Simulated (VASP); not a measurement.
# Gap of NiS2 (Vaesite), level by level, part 4 of 5

How does the gap of NiS2 (Vaesite) depend on the functional? The start is a cell from a database of measured crystal structures.

VASP 6.6.1, plane waves and PAW; the level of theory is named at each step.

Still holding for the runs below: The magnetic state follows from one typed start and may not be the lowest. Experiment finds antiferromagnetic order in this phase (below 38 K, arxiv:1508.05020), so this ferromagnetic run describes another state.

So far, least gap on mesh and path (eV): step 5 (bands, level TB-mBJ) 0.703.

## (6) Bands with TPSS

This step: TPSS, spin-polarised from a ferromagnetic start; plane waves and PAW (Ni, S) (VASP 6.6.1).

TPSS is an older meta-GGA.

INCAR reads:

```
SYSTEM = NiS2
PREC = Accurate
ENCUT = 400
EDIFF = 1E-06
NELM = 100
ISMEAR = 0
SIGMA = 0.02
LREAL = .FALSE.
ALGO = Normal
METAGGA = TPSS
LASPH = .TRUE.
NBANDS = 81
ISPIN = 2
MAGMOM = 1 1 1 1 0 0 0 0 0 0 0 0
LMAXMIX = 4
LORBIT = 11
LWAVE = .FALSE.
LCHARG = .FALSE.
KPAR = 2
NCORE = 4
```

POSCAR reads:

```
NiS2
1.0
    5.6873000000      0.0000000000      0.0000000000
    0.0000000000      5.6873000000      0.0000000000
    0.0000000000      0.0000000000      5.6873000000
Ni S
4 8
Direct
    0.0000000000      0.0000000000      0.0000000000
    0.5000000000      0.0000000000      0.5000000000
    0.5000000000      0.5000000000      0.0000000000
    0.0000000000      0.5000000000      0.5000000000
    0.3955000000      0.3955000000      0.3955000000
    0.1045000000      0.6045000000      0.8955000000
    0.8955000000      0.1045000000      0.6045000000
    0.6045000000      0.8955000000      0.1045000000
    0.6045000000      0.6045000000      0.6045000000
    0.8955000000      0.3955000000      0.1045000000
    0.1045000000      0.8955000000      0.3955000000
    0.3955000000      0.1045000000      0.8955000000
```

KPOINTS reads:

```
Automatic mesh
0
Gamma
3 3 3
0 0 0
```

KPOINTS_OPT reads:

```
Line mode
12
Line-mode
Reciprocal
  0.00000000   0.00000000   0.00000000 GAMMA
  0.00000000   0.50000000   0.00000000 X

  0.00000000   0.50000000   0.00000000 X
  0.50000000   0.50000000   0.00000000 M

  0.50000000   0.50000000   0.00000000 M
  0.00000000   0.00000000   0.00000000 GAMMA

  0.00000000   0.00000000   0.00000000 GAMMA
  0.50000000   0.50000000   0.50000000 R

  0.50000000   0.50000000   0.50000000 R
  0.00000000   0.50000000   0.00000000 X

  0.50000000   0.50000000   0.00000000 M
  0.50000000   0.50000000   0.50000000 R
```

Potentials, in the order of the species: Ni and S (PBE family, release 64).

The run is started by

```console
$ mpirun -np 8 vasp_std
```

Output:

```text
[... set-up lines as in an earlier step ...]
 entering main loop
       N       E                     dE             d eps       ncg     rms          rms(c)
DAV:   1     0.574260052462E+03    0.57426E+03   -0.29000E+04  1296   0.940E+02
DAV:   2    -0.559860008052E+02   -0.63025E+03   -0.57296E+03  1320   0.265E+02
DAV:   3    -0.137716912257E+03   -0.81731E+02   -0.75861E+02  1527   0.101E+02
DAV:   4    -0.141629344816E+03   -0.39124E+01   -0.38534E+01  1560   0.232E+01
[...]
DAV:  15    -0.129566897835E+03    0.14983E-04   -0.26948E-05  1750   0.339E-02    0.827E-02
DAV:  16    -0.129566895562E+03    0.22736E-05   -0.18585E-05  1784   0.268E-02    0.346E-02
DAV:  17    -0.129566896160E+03   -0.59772E-06   -0.40120E-06  1423   0.971E-03
   1 F= -.12956690E+03 E0= -.12956690E+03  d E =-.428664E-06  mag=     4.0741
 Start KPOINTS_OPT (optional k-point list driver)
k-point batch [1-4\72]
       N       E                     dE             ncg
DAV:   1     0.370336557243E+04    0.30124E+04     1296
DAV:   2     0.110823340377E+04   -0.25951E+04     1304
DAV:   3     0.747936044706E+03   -0.36030E+03     1480
DAV:   4     0.731506671308E+03   -0.16429E+02     1552
DAV:   5     0.731120264106E+03   -0.38641E+00     1600
DAV:   6     0.731105691480E+03   -0.14573E-01     1592
DAV:   7     0.731104691420E+03   -0.10001E-02     1864
DAV:   8     0.731104676887E+03   -0.14533E-04     1584
DAV:   9     0.731104676002E+03   -0.88526E-06     1200
[...]
k-point batch [69-72\72]
       N       E                     dE             ncg
DAV:   1     0.370550135874E+04   -0.47252E+04     1296
DAV:   2     0.115771463236E+04   -0.25478E+04     1336
DAV:   3     0.791319236155E+03   -0.36640E+03     1450
DAV:   4     0.773825276979E+03   -0.17494E+02     1512
DAV:   5     0.773411773548E+03   -0.41350E+00     1688
DAV:   6     0.773399789545E+03   -0.11984E-01     1548
DAV:   7     0.773399007561E+03   -0.78198E-03     1936
DAV:   8     0.773399001511E+03   -0.60499E-05     1444
DAV:   9     0.773399001111E+03   -0.40058E-06     1120
```

It took 2.5 min on 8 MPI ranks of Intel Xeon 6975P-C (Granite Rapids), shared host; peak memory 1.8 GiB; 20 min of CPU time.

OUTCAR, selected parts (step 6):

```text
  Total       -2.7264581     -2.7264581     -2.7264581     -0.0000000      0.0000000      0.0000000
  in kB      -23.7460289    -23.7460289    -23.7460289     -0.0000000      0.0000000      0.0000000
  external PRESSURE =     -23.7460289 kB  Pullay stress =       0.0000000 kB

 POSITION                                       TOTAL-FORCE (eV/Angst)
 -----------------------------------------------------------------------------------
      0.00000      0.00000      0.00000         0.000000      0.000000      0.000000
      2.84365      0.00000      2.84365         0.000000      0.000000      0.000000
      2.84365      2.84365      0.00000         0.000000      0.000000      0.000000
      0.00000      2.84365      2.84365         0.000000      0.000000      0.000000
      2.24933      2.24933      2.24933        -0.222702     -0.222702     -0.222702
      0.59432      3.43797      5.09298         0.222702      0.222702     -0.222702
      5.09298      0.59432      3.43797        -0.222702      0.222702      0.222702
      3.43797      5.09298      0.59432         0.222702     -0.222702      0.222702
      3.43797      3.43797      3.43797         0.222702      0.222702      0.222702
      5.09298      2.24933      0.59432        -0.222702     -0.222702      0.222702
      0.59432      5.09298      2.24933         0.222702     -0.222702     -0.222702
      2.24933      0.59432      5.09298        -0.222702      0.222702     -0.222702
 -----------------------------------------------------------------------------------
    total drift:                                0.000000      0.000000     -0.000000

  FREE ENERGIE OF THE ION-ELECTRON SYSTEM (eV)
  ---------------------------------------------------
  free  energy   TOTEN  =      -129.5668961595 eV

  energy  without entropy=     -129.5668957309  energy(sigma->0) =     -129.56689595

 magnetization (x)
# of ion       s       p       d       tot
------------------------------------------
    1        0.001   0.006   0.737   0.744
    2        0.001   0.006   0.737   0.744
    3        0.001   0.006   0.737   0.744
    4        0.001   0.006   0.737   0.744
    5        0.012   0.077   0.000   0.088
    6        0.012   0.077   0.000   0.088
    7        0.012   0.077   0.000   0.088
    8        0.012   0.077   0.000   0.088
    9        0.012   0.077   0.000   0.088
   10        0.012   0.077   0.000   0.088
   11        0.012   0.077   0.000   0.088
   12        0.012   0.077   0.000   0.088
--------------------------------------------------
tot          0.097   0.635   2.949   3.682

[... 2 parts as in an earlier step ...]

[... 1 further part left out ...]
[key lines of the parts left out:]
E-fermi :   7.6025
```

At this level the cell is under a tension of 2.4 GPa, so at these settings it is away from equilibrium.

Spin up. Electronic bands along the path, in eV, zero at the Fermi level; # counts the bands kept:

| point | #35 | #36 | #37 | #38 | #39 | #40 | #41 | #42 |
| --- | --- | --- | --- | --- | --- | --- | --- | --- |
| Γ | -1.19 | 0.62 | 0.62 | 0.62 | 1.15 | 1.19 | 1.19 | 2.91 |
| 0.45 of the way | -1.14 | 0.29 | 0.30 | 0.38 | 0.62 | 1.08 | 1.64 | 2.46 |
| X | -0.59 | -0.59 | -0.37 | -0.37 | 0.77 | 0.77 | 2.11 | 2.11 |
| 0.45 of the way | -0.70 | -0.70 | -0.38 | -0.38 | 0.23 | 0.23 | 2.15 | 2.15 |
| M | -1.04 | -1.04 | -0.40 | -0.40 | -0.40 | -0.40 | 2.20 | 2.20 |
| 0.45 of the way | -0.91 | -0.35 | 0.00 | 0.04 | 0.28 | 0.41 | 1.91 | 2.26 |
| Γ | -1.19 | 0.62 | 0.62 | 0.62 | 1.15 | 1.19 | 1.19 | 2.91 |
| 0.45 of the way | -1.03 | -0.16 | -0.05 | -0.05 | 0.27 | 0.27 | 1.76 | 2.07 |
| R | -1.59 | -1.59 | -0.69 | -0.69 | -0.69 | -0.69 | 2.55 | 2.55 |
| 0.45 of the way | -0.81 | -0.81 | -0.54 | -0.54 | -0.19 | -0.19 | 2.16 | 2.16 |
| X | -0.59 | -0.59 | -0.37 | -0.37 | 0.77 | 0.77 | 2.11 | 2.11 |
| jump to M | -1.04 | -1.04 | -0.40 | -0.40 | -0.40 | -0.40 | 2.20 | 2.20 |
| 0.55 of the way | -1.27 | -1.27 | -0.53 | -0.53 | -0.53 | -0.53 | 2.44 | 2.44 |
| R | -1.59 | -1.59 | -0.69 | -0.69 | -0.69 | -0.69 | 2.55 | 2.55 |

Of the projections kept (Ni, S), the largest for each band there; the rest of the weight can lie on other orbitals:

| point | #35 | #36 | #37 | #38 | #39 | #40 | #41 | #42 |
| --- | --- | --- | --- | --- | --- | --- | --- | --- |
| Γ | Ni 0.87 | Ni 0.59 | Ni 0.59 | Ni 0.59 | S 0.99 | S 0.56 | S 0.56 | S 0.99 |
| X | Ni 0.74 | Ni 0.74 | Ni 0.62 | Ni 0.62 | S 0.56 | S 0.56 | S 0.85 | S 0.85 |
| M | Ni 0.68 | Ni 0.67 | Ni 0.62 | Ni 0.62 | Ni 0.62 | Ni 0.62 | S 0.79 | S 0.79 |
| Γ | Ni 0.87 | Ni 0.59 | Ni 0.59 | Ni 0.59 | S 0.99 | S 0.56 | S 0.56 | S 0.99 |
| R | Ni 0.90 | Ni 0.90 | Ni 0.73 | Ni 0.73 | Ni 0.73 | Ni 0.73 | S 0.74 | S 0.74 |
| X | Ni 0.74 | Ni 0.74 | Ni 0.62 | Ni 0.62 | S 0.56 | S 0.56 | S 0.85 | S 0.85 |

There is no gap at this level.

## (7) Bands with LAK

This step: LAK, spin-polarised from a ferromagnetic start; plane waves and PAW (Ni, S) (VASP 6.6.1).

LAK is a meta-GGA built to open gaps without exact exchange.

Edit INCAR of step 6 so:

```diff
@@ -9,3 +9,3 @@
 ALGO = Normal
-METAGGA = TPSS
+METAGGA = LAK
 LASPH = .TRUE.
```

POSCAR is that of step 6.

KPOINTS is that of step 6.

KPOINTS_OPT is that of step 6.

The run is started by

```console
$ mpirun -np 8 vasp_std
```

Output:

```text
[... set-up lines as in an earlier step ...]
 entering main loop
       N       E                     dE             d eps       ncg     rms          rms(c)
DAV:   1     0.704045571869E+03    0.70405E+03   -0.28873E+04  1296   0.932E+02
DAV:   2     0.577995967601E+02   -0.64625E+03   -0.58747E+03  1328   0.263E+02
DAV:   3    -0.272487407454E+02   -0.85048E+02   -0.78488E+02  1512   0.101E+02
DAV:   4    -0.313834004948E+02   -0.41347E+01   -0.40612E+01  1568   0.233E+01
[...]
DAV:  24     0.131505859459E+02   -0.15868E-05   -0.90201E-08   750   0.333E-03    0.135E-03
DAV:  25     0.131505870214E+02    0.10756E-05   -0.40608E-08   750   0.146E-03    0.824E-04
DAV:  26     0.131505870166E+02   -0.48076E-08   -0.10852E-08   750   0.554E-04
   1 F= 0.13150587E+02 E0= 0.13150587E+02  d E =-.783659E-08  mag=     8.0001
 Start KPOINTS_OPT (optional k-point list driver)
k-point batch [1-4\72]
       N       E                     dE             ncg
DAV:   1     0.366840869722E+04    0.29774E+04     1296
DAV:   2     0.100913463498E+04   -0.26593E+04     1312
DAV:   3     0.637389515460E+03   -0.37175E+03     1504
DAV:   4     0.621030590553E+03   -0.16359E+02     1536
DAV:   5     0.620661903074E+03   -0.36869E+00     1704
DAV:   6     0.620650574021E+03   -0.11329E-01     1712
DAV:   7     0.620649858012E+03   -0.71601E-03     1864
DAV:   8     0.620649854250E+03   -0.37621E-05     1584
DAV:   9     0.620649854180E+03   -0.69338E-07     1064
[...]
k-point batch [69-72\72]
       N       E                     dE             ncg
DAV:   1     0.367130099786E+04   -0.47594E+04     1296
DAV:   2     0.105802720694E+04   -0.26133E+04     1336
DAV:   3     0.686249861497E+03   -0.37178E+03     1440
DAV:   4     0.669483713924E+03   -0.16766E+02     1528
DAV:   5     0.669083807494E+03   -0.39991E+00     1864
DAV:   6     0.669078966027E+03   -0.48415E-02     1654
DAV:   7     0.669078661586E+03   -0.30444E-03     1912
DAV:   8     0.669078659665E+03   -0.19204E-05     1541
DAV:   9     0.669078659613E+03   -0.51871E-07     1016
```

Wall time 2.8 min (8 MPI ranks); peak memory 1.8 GiB.

Parts of OUTCAR (step 7):

```text
  Total        8.0858571      8.0858571      8.0858571      0.0000000     -0.0000000     -0.0000000
  in kB       70.4236014     70.4236014     70.4236014      0.0000000     -0.0000000     -0.0000000
  external PRESSURE =      70.4236014 kB  Pullay stress =       0.0000000 kB

 POSITION                                       TOTAL-FORCE (eV/Angst)
 -----------------------------------------------------------------------------------
      0.00000      0.00000      0.00000         0.000000      0.000000      0.000000
      2.84365      0.00000      2.84365         0.000000      0.000000      0.000000
      2.84365      2.84365      0.00000         0.000000      0.000000      0.000000
      0.00000      2.84365      2.84365         0.000000      0.000000      0.000000
      2.24933      2.24933      2.24933         0.151199      0.151199      0.151199
      0.59432      3.43797      5.09298        -0.151199     -0.151199      0.151199
      5.09298      0.59432      3.43797         0.151199     -0.151199     -0.151199
      3.43797      5.09298      0.59432        -0.151199      0.151199     -0.151199
      3.43797      3.43797      3.43797        -0.151199     -0.151199     -0.151199
      5.09298      2.24933      0.59432         0.151199      0.151199     -0.151199
      0.59432      5.09298      2.24933        -0.151199      0.151199      0.151199
      2.24933      0.59432      5.09298         0.151199     -0.151199      0.151199
 -----------------------------------------------------------------------------------
    total drift:                                0.000000      0.000000     -0.000000

  FREE ENERGIE OF THE ION-ELECTRON SYSTEM (eV)
  ---------------------------------------------------
  free  energy   TOTEN  =        13.1505870166 eV

  energy  without entropy=       13.1505870244  energy(sigma->0) =       13.15058702

 magnetization (x)
# of ion       s       p       d       tot
------------------------------------------
    1       -0.001  -0.005   1.478   1.471
    2       -0.001  -0.005   1.478   1.471
    3       -0.001  -0.005   1.478   1.471
    4       -0.001  -0.005   1.478   1.471
    5        0.028   0.169   0.000   0.196
    6        0.028   0.169   0.000   0.196
    7        0.028   0.169   0.000   0.196
    8        0.028   0.169   0.000   0.196
    9        0.028   0.169   0.000   0.196
   10        0.028   0.169   0.000   0.196
   11        0.028   0.169   0.000   0.196
   12        0.028   0.169   0.000   0.196
--------------------------------------------------
tot          0.217   1.327   5.911   7.455

[... 2 parts as in an earlier step ...]

[... 1 further part left out ...]
[key lines of the parts left out:]
E-fermi :   8.3718
```

At this level the cell is under a pressure of 7.0 GPa, so at these settings it is away from equilibrium.

Spin up. Electronic bands along the path, in eV, zero at the valence-band top; v1 is the highest filled band, c1 the lowest empty one:

| point | v4 | v3 | v2 | v1 | c1 | c2 | c3 | c4 |
| --- | --- | --- | --- | --- | --- | --- | --- | --- |
| Γ | -0.68 | -0.68 | 0.00 | 0.00 | 0.97 | 2.73 | 2.73 | 2.73 |
| 0.45 of the way | -0.91 | -0.90 | -0.61 | -0.08 | 1.35 | 2.33 | 2.46 | 2.55 |
| X | -1.71 | -1.71 | -0.36 | -0.36 | 1.85 | 1.85 | 2.11 | 2.11 |
| 0.45 of the way | -1.75 | -1.75 | -0.91 | -0.91 | 1.86 | 1.86 | 2.21 | 2.21 |
| M | -1.70 | -1.70 | -1.70 | -1.70 | 1.95 | 1.95 | 1.95 | 1.95 |
| 0.45 of the way | -1.26 | -1.17 | -0.97 | -0.77 | 1.62 | 2.04 | 2.05 | 2.49 |
| Γ | -0.68 | -0.68 | 0.00 | 0.00 | 0.97 | 2.73 | 2.73 | 2.73 |
| 0.45 of the way | -1.26 | -1.26 | -0.99 | -0.99 | 1.57 | 1.81 | 2.41 | 2.41 |
| R | -2.27 | -2.27 | -2.27 | -2.27 | 2.20 | 2.20 | 2.20 | 2.20 |
| 0.45 of the way | -1.89 | -1.89 | -1.46 | -1.46 | 1.91 | 1.91 | 2.25 | 2.25 |
| X | -1.71 | -1.71 | -0.36 | -0.36 | 1.85 | 1.85 | 2.11 | 2.11 |
| jump to M | -1.70 | -1.70 | -1.70 | -1.70 | 1.95 | 1.95 | 1.95 | 1.95 |
| 0.55 of the way | -1.92 | -1.92 | -1.92 | -1.92 | 2.15 | 2.15 | 2.15 | 2.15 |
| R | -2.27 | -2.27 | -2.27 | -2.27 | 2.20 | 2.20 | 2.20 | 2.20 |

Of the projections kept (Ni, S), the largest for each band there; the rest of the weight can lie on other orbitals:

| point | v4 | v3 | v2 | v1 | c1 | c2 | c3 | c4 |
| --- | --- | --- | --- | --- | --- | --- | --- | --- |
| Γ | S 0.55 | S 0.55 | S 0.66 | S 0.66 | S 0.99 | S 0.98 | S 0.98 | S 0.98 |
| X | S 0.55 | S 0.55 | S 0.68 | S 0.68 | S 0.89 | S 0.89 | S 0.88 | S 0.88 |
| M | S 0.55 | S 0.55 | S 0.55 | S 0.55 | S 0.85 | S 0.85 | S 0.85 | S 0.85 |
| Γ | S 0.55 | S 0.55 | S 0.66 | S 0.66 | S 0.99 | S 0.98 | S 0.98 | S 0.98 |
| R | Ni 0.59 | Ni 0.59 | Ni 0.59 | Ni 0.59 | S 0.78 | S 0.78 | S 0.78 | S 0.78 |
| X | S 0.55 | S 0.55 | S 0.68 | S 0.68 | S 0.89 | S 0.89 | S 0.88 | S 0.88 |

The gap is 0.14 eV, between states of opposite spin. LDA gave none; this run took 2.7 times the core time.

[end of part 4 of 5]

[Lines on the potential files, build, host, timing and source positions are cut from VASP's logs without a mark.]

[Logs are printed without paths, hosts, clocks, repeated set-up lines and the standing remarks that a program may print on its own settings, such as how far it seeks lower states.]

[Hosts, paths, dates, database ids (printed as entryN), source tags and the programs' standing remarks are cut or masked in the printed files.]

[A measured line is paired with the nearest computed mode of its activity, which favours agreement.]

[In band tables of VASP the shares of atoms and orbitals are scaled to a sum of 1 inside the atoms' spheres.]
